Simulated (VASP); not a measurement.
# Lattice of TiFe, functional by functional, part 2 of 2

How much does the relaxed cell of TiFe depend on the functional? The starting structure is a measured crystal structure from the Crystallography Open Database. The first relaxation on each setting starts from this cell expanded by 3 % in volume.

VASP 6.6.1.

Results so far: PBEsol 12.35 Å³ an atom.

**3. Relaxation with LDA**

Level of this step: LDA, spin-polarised from a ferromagnetic start; plane waves and PAW (Fe, Ti_sv) (VASP).

LDA, the lowest rung, knows the local density alone. This run starts from the cell of an earlier relaxation, which isn't shown; the restart sets up the plane waves anew.

File INCAR:

```
SYSTEM = TiFe
PREC = Accurate
ENCUT = 450
EDIFF = 1E-06
NELM = 100
ISMEAR = 1
SIGMA = 0.15
LREAL = .FALSE.
ALGO = Normal
GGA = CA
NBANDS = 20
ISPIN = 2
MAGMOM = 3 1
LASPH = .TRUE.
LMAXMIX = 4
LORBIT = 11
LWAVE = .FALSE.
LCHARG = .FALSE.
KPAR = 4
IBRION = 2
NSW = 50
ISIF = 3
EDIFFG = -0.006
```

File POSCAR:

```
TiFe
1.0
    2.8844536915      0.0000000000      0.0000000000
    0.0000000000      2.8844536915      0.0000000000
    0.0000000000      0.0000000000      2.8844536915
Fe Ti
1 1
Direct
    0.0000000000      0.0000000000      0.0000000000
    0.5000000000      0.5000000000      0.5000000000
```

File KPOINTS:

```
Automatic mesh
0
Gamma
16 16 16
0 0 0
```

Potentials, in the order of the species: Fe and Ti_sv (LDA family, release 64).

Command:

```
$ mpirun -np 4 vasp_std
```

Log:

```text
[banner, memory and clock lines left out]
running    4 mpi-ranks, on    1 nodes
[...]
LDA part: xc-table for (Slater(with rela. corr.)+CA(PZ))
 , standard interpolation
 POSCAR, INCAR and KPOINTS ok, starting setup
[...]
entering main loop
       N       E                     dE             d eps       ncg     rms          rms(c)
DAV:   1     0.153815278196E+03    0.15382E+03   -0.90639E+03 14172   0.121E+03
DAV:   2    -0.660209239729E+01   -0.16042E+03   -0.15240E+03 13272   0.301E+02
DAV:   3    -0.195161280649E+02   -0.12914E+02   -0.12587E+02 20576   0.823E+01
DAV:   4    -0.200155294146E+02   -0.49940E+00   -0.49710E+00 15640   0.129E+01
[...]
DAV:  14    -0.189162536742E+02    0.16943E-04   -0.21642E-05 18104   0.363E-02    0.257E-02
DAV:  15    -0.189162506500E+02    0.30241E-05   -0.59633E-06 13964   0.212E-02    0.130E-02
DAV:  16    -0.189162506492E+02    0.84037E-09   -0.92581E-07  8336   0.894E-03
   1 F= -.18916251E+02 E0= -.18916463E+02  d E =-.189163E+02  mag=    -0.0000
[...]
DAV:   7    -0.189162376570E+02   -0.23103E-05   -0.52483E-06 13816   0.159E-02    0.374E-03
DAV:   8    -0.189162377541E+02   -0.97154E-07   -0.51265E-07 10156   0.433E-03
   2 F= -.18916238E+02 E0= -.18916440E+02  d E =0.128951E-04  mag=     0.0000
 trial-energy change:    0.000013  1 .order    0.000009   -0.000092    0.000110
 step:   0.4266(harm=  0.4565)  dis= 0.00000  next Energy=   -18.916270 (dE=-0.193E-04)
[...]
N       E                     dE             d eps       ncg     rms          rms(c)
DAV:   1    -0.189168082318E+02   -0.57057E-03   -0.95512E-03 16096   0.133E+00    0.216E-01
DAV:   2    -0.189168710045E+02   -0.62773E-04   -0.47185E-03 15400   0.836E-01    0.293E-01
DAV:   3    -0.189163874760E+02    0.48353E-03   -0.43285E-03 17980   0.648E-01    0.133E-01
DAV:   4    -0.189162587316E+02    0.12874E-03   -0.39624E-04 19920   0.180E-01    0.198E-02
DAV:   5    -0.189162657054E+02   -0.69738E-05   -0.15388E-05 18556   0.230E-02    0.181E-02
DAV:   6    -0.189162723438E+02   -0.66384E-05   -0.17402E-05 20484   0.178E-02    0.844E-03
DAV:   7    -0.189162731206E+02   -0.77689E-06   -0.16479E-06 12368   0.905E-03
   3 F= -.18916273E+02 E0= -.18916481E+02  d E =-.224714E-04  mag=     0.0000
[...]
reached required accuracy - stopping structural energy minimisation
```

Wall time 86 s (4 MPI ranks of AMD EPYC 7R43, shared host); peak memory 0.68 GiB; 5.5 min of CPU time.

OUTCAR, selected parts (step 3):

```text
  Total        0.0073562      0.0073562      0.0073562      0.0000000      0.0000000     -0.0000000
  in kB        0.4916465      0.4916465      0.4916465      0.0000000      0.0000000     -0.0000000
  external PRESSURE =       0.4916465 kB  Pullay stress =       0.0000000 kB

 POSITION                                       TOTAL-FORCE (eV/Angst)
 -----------------------------------------------------------------------------------
      0.00000      0.00000      0.00000         0.000000     -0.000000      0.000000
      1.44170      1.44170      1.44170        -0.000000      0.000000      0.000000
 -----------------------------------------------------------------------------------
    total drift:                               -0.000000      0.000000      0.000000

  FREE ENERGIE OF THE ION-ELECTRON SYSTEM (eV)
  ---------------------------------------------------
  free  energy   TOTEN  =       -18.9162731206 eV

  energy  without entropy=      -18.9168958627  energy(sigma->0) =      -18.91648070

 magnetization (x)
# of ion       s       p       d       tot
------------------------------------------
    1        0.000  -0.000   0.000   0.000
    2        0.000  -0.000  -0.000  -0.000
--------------------------------------------------
tot          0.000  -0.000   0.000   0.000

[... 2 parts as in an earlier step ...]

[... 2 further parts left out ...]
[key lines of the parts left out:]
E-fermi :   9.0945
```

With LDA the relaxed cell holds 11.986 Å³ an atom, -9.05 % against the measured cell, with a = 2.883 Å. That is -2.96 % from PBEsol. Pressures at 0.985 and 1.015 times this volume, from two more relaxations that aren't shown, give a bulk modulus of 226.8 GPa.

**4. Relaxation with PBE**

PBE, the usual starting point, adds the gradient of the density. This run starts from the cell of an earlier relaxation, which isn't shown; the restart sets up the plane waves anew.

INCAR: that of step 3 with these lines changed.

```diff
@@ -9,3 +9,3 @@
 ALGO = Normal
-GGA = CA
+GGA = PE
 NBANDS = 20
```

File POSCAR:

```
TiFe
1.0
    2.9498485182      0.0000000000      0.0000000000
    0.0000000000      2.9498485182      0.0000000000
    0.0000000000      0.0000000000      2.9498485182
Fe Ti
1 1
Direct
    0.0000000000      0.0000000000      0.0000000000
    0.5000000000      0.5000000000      0.5000000000
```

KPOINTS is that of step 3.

The projector-augmented-wave data sets are Fe and Ti_sv (PBE family, release 64).

Command:

```
$ mpirun -np 4 vasp_std
```

Log:

```text
[banner, memory and clock lines left out]
running    4 mpi-ranks, on    1 nodes
[...]
LDA part: xc-table for (Slater+PW92), standard interpolation
 POSCAR, INCAR and KPOINTS ok, starting setup
[...]
entering main loop
       N       E                     dE             d eps       ncg     rms          rms(c)
DAV:   1     0.158839455659E+03    0.15884E+03   -0.91592E+03 13920   0.118E+03
DAV:   2    -0.436090875786E+01   -0.16320E+03   -0.15558E+03 13280   0.301E+02
DAV:   3    -0.174756095025E+02   -0.13115E+02   -0.12774E+02 19976   0.822E+01
DAV:   4    -0.180663460342E+02   -0.59074E+00   -0.58733E+00 15796   0.136E+01
[...]
DAV:  15    -0.169413820024E+02   -0.10336E-04   -0.82426E-05 19236   0.642E-02    0.165E-02
DAV:  16    -0.169413861076E+02   -0.41052E-05   -0.30443E-05 19684   0.373E-02    0.771E-03
DAV:  17    -0.169413866662E+02   -0.55860E-06   -0.38887E-06  8400   0.134E-02
   1 F= -.16941387E+02 E0= -.16941701E+02  d E =-.169414E+02  mag=     0.0001
[...]
reached required accuracy - stopping structural energy minimisation
```

Wall time 64 s (4 MPI ranks); peak memory 0.73 GiB.

OUTCAR, selected parts (step 4):

```text
  Total        0.0019232      0.0019232      0.0019232      0.0000000      0.0000000     -0.0000000
  in kB        0.1200409      0.1200409      0.1200409      0.0000000      0.0000000     -0.0000000
  external PRESSURE =       0.1200409 kB  Pullay stress =       0.0000000 kB

 POSITION                                       TOTAL-FORCE (eV/Angst)
 -----------------------------------------------------------------------------------
      0.00000      0.00000      0.00000         0.000000      0.000000      0.000000
      1.47492      1.47492      1.47492         0.000000      0.000000      0.000000
 -----------------------------------------------------------------------------------
    total drift:                               -0.000000      0.000000      0.000000

  FREE ENERGIE OF THE ION-ELECTRON SYSTEM (eV)
  ---------------------------------------------------
  free  energy   TOTEN  =       -16.9413866662 eV

  energy  without entropy=      -16.9423298012  energy(sigma->0) =      -16.94170104

 magnetization (x)
# of ion       s       p       d       tot
------------------------------------------
    1        0.000  -0.000   0.002   0.001
    2       -0.000  -0.000  -0.001  -0.001
--------------------------------------------------
tot         -0.000  -0.000   0.001   0.000

[... 2 parts as in an earlier step ...]

[... 2 further parts left out ...]
[key lines of the parts left out:]
E-fermi :   8.5327
```

With PBE the relaxed cell holds 12.834 Å³ an atom, -2.61 % against the measured cell, with a = 2.950 Å. That is +3.90 % from PBEsol. Pressures at 0.985 and 1.015 times this volume, from two more relaxations that aren't shown, give a bulk modulus of 193.5 GPa.

**5. The runs compared**

```csv
level,volume (Å³/atom),against the measured cell (%),a (Å),bulk modulus (GPa),pressure left (GPa),core minutes
PBEsol,12.352,-6.27,2.9124,211.6,0.04,20.2
LDA,11.986,-9.05,2.8834,226.8,0.05,31.1
PBE,12.834,-2.61,2.9498,193.5,0.01,17.3
```

Core minutes are wall time times ranks, summed over the relaxations behind a row (those for a bulk modulus apart), on shared hosts.

**6. What came out**

```yaml
volume_pbesol: 12.35 Å³/atom
volume_lda: 11.99 Å³/atom
volume_pbe: 12.83 Å³/atom
```

**Reading.** Across 3 levels the volume of TiFe spans 7.1 %, from 11.99 Å³ an atom (LDA) to 12.83 Å³ (PBE). Against the measured volume of the starting structure, PBE comes nearest (-2.6 %) and LDA lies farthest (-9.0 %). The measured cell holds zero-point expansion and, unless it was taken cold, thermal expansion, which the runs lack, so small differences decide nothing. The bulk modulus goes from 193.5 GPa (PBE) to 226.8 GPa (LDA). All runs keep the symmetry of the start, so they can't find a distortion of lower symmetry. Further runs on this material are not shown.

[Lines on the potential files, build, host, timing and source positions are cut from VASP's logs without a mark.]

[Logs are printed without paths, hosts, clocks, repeated set-up lines and the standing remarks that a program may print on its own settings, such as how far it seeks lower states.]

[Hosts, paths, dates, database ids (printed as entryN), source tags and the programs' standing remarks are cut or masked in the printed files.]
